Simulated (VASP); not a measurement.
# CdTe: structure and properties in VASP, part 3 of 4

Aim: relax CdTe, then compute properties on the relaxed cell. The start is a cell from a database of measured crystal structures.

VASP 6.6.1; r2SCAN; plane waves and PAW (Cd, Te).

So far, gap on the k-mesh (eV): step 2 (relaxing cell and atoms (r2SCAN)) 1.17. The relaxed cell has a = 6.545 Å (conventional setting).

The database entry behind the starting cell differs from later determinations by our own check (an axis about 1.1 % short against later determinations), so it need not match the best structure at ambient conditions.

## Step 6: Density of states (r2SCAN)

A density of states needs more k-points than a total energy; ISMEAR = -5 takes tetrahedra, and LORBIT projects the states on the PAW spheres. The mesh is finer than in the run before.

The input, INCAR:

```
SYSTEM = CdTe
PREC = Accurate
ENCUT = 400
EDIFF = 1E-06
NELM = 100
ISMEAR = -5
SIGMA = 0.05
LREAL = .FALSE.
ALGO = Normal
METAGGA = R2SCAN
LASPH = .TRUE.
NBANDS = 21
LORBIT = 11
LWAVE = .FALSE.
LCHARG = .FALSE.
KPAR = 2
NEDOS = 2001
```

The input, POSCAR:

```
CdTe
1.0
    0.0000000000      3.2723304032      3.2723304032
    3.2723304032      0.0000000000      3.2723304032
    3.2723304032      3.2723304032      0.0000000000
Cd Te
1 1
Direct
    0.0000000000      0.0000000000      0.0000000000
    0.2500000000      0.2500000000      0.2500000000
```

The input, KPOINTS:

```
Automatic mesh
0
Gamma
9 9 9
0 0 0
```

Potentials, in the order of the species: Cd and Te (PBE family, release 64).

Launch:

```sh
mpirun -np 2 vasp_std
```

Log:

```text
[... set-up lines as in an earlier step ...]
 entering main loop
       N       E                     dE             d eps       ncg     rms          rms(c)
DAV:   1     0.460006674568E+02    0.46001E+02   -0.71457E+03  1526   0.615E+02
DAV:   2    -0.476838459224E+02   -0.93685E+02   -0.89021E+02  1688   0.182E+02
DAV:   3    -0.511971641179E+02   -0.35133E+01   -0.34991E+01  1761   0.357E+01
DAV:   4    -0.512240101703E+02   -0.26846E-01   -0.26844E-01  1796   0.293E+00
DAV:   5    -0.512243565916E+02   -0.34642E-03   -0.34642E-03  1807   0.271E-01    0.520E+00
DAV:   6    -0.466599004457E+02    0.45645E+01   -0.24896E+00  1485   0.158E+01    0.668E+00
DAV:   7    -0.466297648170E+02    0.30136E-01   -0.10569E-01  1680   0.272E+00    0.443E+00
DAV:   8    -0.466393881242E+02   -0.96233E-02   -0.73261E-02  1595   0.221E+00    0.881E-01
DAV:   9    -0.466427211487E+02   -0.33330E-02   -0.62352E-03  1725   0.478E-01    0.348E-01
DAV:  10    -0.466424742756E+02    0.24687E-03   -0.16196E-03  1605   0.347E-01    0.680E-02
DAV:  11    -0.466424646153E+02    0.96603E-05   -0.79017E-05  1733   0.926E-02    0.489E-02
DAV:  12    -0.466424722139E+02   -0.75987E-05   -0.35480E-05  1648   0.597E-02    0.243E-02
DAV:  13    -0.466424716192E+02    0.59471E-06   -0.96654E-06  1615   0.216E-02
   1 F= -.46642472E+02 E0= -.46642472E+02  d E =0.000000E+00
```

Wall time 33 s (2 MPI ranks of Intel Xeon 6975P-C (Granite Rapids), shared host); peak memory 0.35 GiB.

From OUTCAR (step 6):

```text
   k-points           NKPTS =     35   k-points in BZ     NKDIM =     35   number of bands    NBANDS=     21

   NELECT =      18.0000    total number of electrons

 E-fermi :   1.8424

 k-point     1 :       0.0000    0.0000    0.0000
  band No.  band energies     occupation
    ...
      5      -6.3612      2.00000
      6      -6.3612      2.00000
      7       1.8363      2.00000
      8       1.8363      2.00000
      9       1.8363      2.00000
     10       3.0121      0.00000
     11       6.8862      0.00000
     12       6.8862      0.00000
     13       6.8862      0.00000
     14       9.7153      0.00000
    ...

  Total        0.0080799      0.0080799      0.0080799     -0.0000000     -0.0000000      0.0000000
  in kB        0.1847194      0.1847194      0.1847194     -0.0000000     -0.0000000      0.0000000
  external PRESSURE =       0.1847194 kB  Pullay stress =       0.0000000 kB

 POSITION                                       TOTAL-FORCE (eV/Angst)
 -----------------------------------------------------------------------------------
      0.00000      0.00000      0.00000         0.000000      0.000000      0.000000
      1.63617      1.63617      1.63617        -0.000000     -0.000000     -0.000000
 -----------------------------------------------------------------------------------
    total drift:                               -0.000007     -0.000007     -0.000007

  FREE ENERGIE OF THE ION-ELECTRON SYSTEM (eV)
  ---------------------------------------------------
  free  energy   TOTEN  =       -46.6424716192 eV

  energy  without entropy=      -46.6424716192  energy(sigma->0) =      -46.64247162

[... 6 parts as in an earlier step ...]

[... 10 further parts left out ...]
```

This step gave:

```
irreducible k-points           : 35
Fermi energy                   : 1.842 eV
pressure                       : 0.01847 GPa
gap on the k-mesh              : 1.176 eV
least direct gap on the k-mesh : 1.176 eV
```

The density of states has structure finer than the step of the table below, so its rows give means over 1 eV, whole bins alone (the curve runs from -12.0 to 9.13 eV). Peaks (eV: height): total -10.9: 10.8, -8.4: 41.8, -8.2: 30.1, -4.1: 6.40; Te p -8.4: 0.541, -4.1: 1.49, -2.4: 0.726, -1.0: 0.947; Cd s -4.1: 1.39, 3.4: 0.496; Cd d -8.4: 38.5, -8.2: 28.4; Te s -10.9: 6.24.

States under -12.0 eV and over 9.1 eV are left out. Table of density of states by energy, zero at the valence-band top; means over each step; values in states/eV/cell:

```
energy (eV)   total    Te p    Cd s    Cd d     Te s
        -11    1.99  1.8e-4  0.0294   0.208     1.15
        -10       0       0       0       0        0
         -9  0.0526  8.9e-4  7.2e-6  0.0480   9.6e-6
         -8    9.92  0.0650  0.0136    9.07    0.140
         -7       0       0       0       0        0
         -6       0       0       0       0        0
         -5       0       0       0       0        0
         -4    1.42   0.333   0.286  0.0260   0.0222
         -3   0.395  0.0973  0.0613  0.0175   0.0187
         -2    1.88   0.651  0.0353  0.0582   0.0124
         -1    2.03   0.828  0.0144  0.0878  0.00537
          0   0.248   0.114  6.1e-4  0.0155   2.6e-4
          1  7.1e-4  8.1e-5  1.9e-4       0   1.4e-4
          2  0.0976  0.0125  0.0232  7.5e-4   0.0121
          3    1.35   0.170   0.271  0.0222   0.0742
          4    1.06   0.127   0.139  0.0222   0.0328
          5    1.54   0.144  0.0524  0.0343   0.0211
          6    1.79   0.130  0.0139  0.0376   0.0170
          7    1.32   0.158  0.0160  0.0349   0.0205
          8    1.23   0.113  0.0173  0.0439   0.0113
```

The gap on this mesh is 1.18 eV. In the top eV of the valence band the largest shares in the PAW spheres are Te p 43 % and Cd d 5 %. The rest lies in smaller channels or between the spheres.

## Step 7: Electric field gradients (r2SCAN)

Field gradients probe how far the charge around each nucleus departs from cubic symmetry; LASPH keeps the non-spherical terms inside the spheres.

The input, INCAR:

```
SYSTEM = CdTe
PREC = Accurate
ENCUT = 400
EDIFF = 1E-07
NELM = 100
ISMEAR = 0
SIGMA = 0.05
LREAL = .FALSE.
ALGO = Normal
METAGGA = R2SCAN
LASPH = .TRUE.
NBANDS = 15
LORBIT = 11
LWAVE = .FALSE.
LCHARG = .FALSE.
KPAR = 2
LEFG = .TRUE.
```

POSCAR is that of step 6.

The input, KPOINTS:

```
Automatic mesh
0
Gamma
6 6 6
0 0 0
```

Launch:

```sh
mpirun -np 2 vasp_std
```

Log:

```text
[... set-up lines as in an earlier step ...]
 entering main loop
       N       E                     dE             d eps       ncg     rms          rms(c)
[... 13 cycles as in an earlier step ...]
DAV:  14    -0.466384294768E+02   -0.16998E-06   -0.34920E-07   602   0.470E-03    0.553E-03
DAV:  15    -0.466384289918E+02    0.48498E-06   -0.37668E-07   508   0.859E-03    0.239E-03
DAV:  16    -0.466384290859E+02   -0.94091E-07   -0.39936E-08   289   0.169E-03
ion   1
     0.0000000    -0.0000000     0.0000000    -0.0000000     0.0000000     0.0000000
     0.0000561    -0.0000000     0.0000000    -0.0000000     0.0000000     0.0000000
     0.0000772    -0.0000000     0.0000000    -0.0000000     0.0000000     0.0000000
     0.0001064    -0.0000000     0.0000000    -0.0000000     0.0000000     0.0000000
     0.0001465    -0.0000000     0.0000000    -0.0000000     0.0000000     0.0000000

     0.0000000    -0.0000000     0.0000000    -0.0000000     0.0000000     0.0000000
     0.0000561    -0.0000000     0.0000000    -0.0000000     0.0000000     0.0000000
     0.0000772    -0.0000000     0.0000000    -0.0000000     0.0000000     0.0000000
     0.0001064    -0.0000000     0.0000000    -0.0000000     0.0000000     0.0000000
     0.0001465    -0.0000000     0.0000000    -0.0000000     0.0000000     0.0000000

ion   2
     0.0000000    -0.0000000    -0.0000000     0.0000000     0.0000000     0.0000000
     0.0000585    -0.0000000    -0.0000000     0.0000000     0.0000000     0.0000000
     0.0000806    -0.0000000    -0.0000000     0.0000000     0.0000000     0.0000000
     0.0001110    -0.0000000    -0.0000000     0.0000000     0.0000000     0.0000000
     0.0001528    -0.0000000    -0.0000000     0.0000000     0.0000000     0.0000000

     0.0000000    -0.0000000    -0.0000000     0.0000000     0.0000000     0.0000000
     0.0000585    -0.0000000    -0.0000000     0.0000000     0.0000000     0.0000000
     0.0000806    -0.0000000    -0.0000000     0.0000000     0.0000000     0.0000000
     0.0001110    -0.0000000    -0.0000000     0.0000000     0.0000000     0.0000000
     0.0001528    -0.0000000    -0.0000000     0.0000000     0.0000000     0.0000000

   1 F= -.46638429E+02 E0= -.46638429E+02  d E =-.339536E-14
```

The job ended after 22 s (2 MPI ranks; peak memory 0.33 GiB).

OUTCAR, selected parts (step 7):

```text
   NELECT =      18.0000    total number of electrons

 E-fermi :   2.0914

 k-point     1 :       0.0000    0.0000    0.0000
  band No.  band energies     occupation
    ...
      5      -6.3633      2.00000
      6      -6.3633      2.00000
      7       1.8390      2.00000
      8       1.8390      2.00000
      9       1.8390      2.00000
     10       3.0134      0.00000
     11       6.8869      0.00000
     12       6.8870      0.00000
     13       6.8870      0.00000
     14       9.7155      0.00000
    ...

  Total        0.0236600      0.0236600      0.0236600      0.0000000      0.0000000      0.0000000
  in kB        0.5409097      0.5409097      0.5409097      0.0000000      0.0000000      0.0000000
  external PRESSURE =       0.5409097 kB  Pullay stress =       0.0000000 kB

  FREE ENERGIE OF THE ION-ELECTRON SYSTEM (eV)
  ---------------------------------------------------
  free  energy   TOTEN  =       -46.6384290859 eV

  energy  without entropy=      -46.6384290859  energy(sigma->0) =      -46.63842909

 Electric field gradients after diagonalization (V/A^2)
 (convention: |V_zz| > |V_xx| > |V_yy|)
----------------------------------------------------------------------
 ion       V_xx      V_yy      V_zz     asymmetry (V_yy - V_xx)/ V_zz
----------------------------------------------------------------------
   1       0.002     0.002    -0.004       0.000
   2      -0.000    -0.000     0.000       0.000
----------------------------------------------------------------------

[... 10 parts as in an earlier step ...]

[... 8 further parts left out ...]
```

Numbers from this step:

```
SCF cycles                     : 16
bands                          : 15
irreducible k-points           : 16
Fermi energy                   : 2.091 eV
pressure                       : 0.05409 GPa
gap on the k-mesh              : 1.174 eV
least direct gap on the k-mesh : 1.174 eV
```

Electric field gradients, by row:

```
atom  Vxx (V/Å²)  Vyy (V/Å²)  Vzz (V/Å²)  asymmetry
 Cd1       0.002       0.002      -0.004          -
 Te2           0           0           0          -
```

All gradients vanish within the noise.

The run ends at a pressure of 0.05 GPa.

[end of part 3 of 4]

[Lines on the potential files, build, host, timing and source positions are cut from VASP's logs without a mark.]

[Logs are printed without paths, hosts, clocks, repeated set-up lines and the standing remarks that a program may print on its own settings, such as how far it seeks lower states.]

[Hosts, paths, dates, database ids (printed as entryN), source tags and the programs' standing remarks are cut or masked in the printed files.]

[A measured line is paired with the nearest computed mode of its activity, which favours agreement.]

[In band tables of VASP the shares of atoms and orbitals are scaled to a sum of 1 inside the atoms' spheres.]
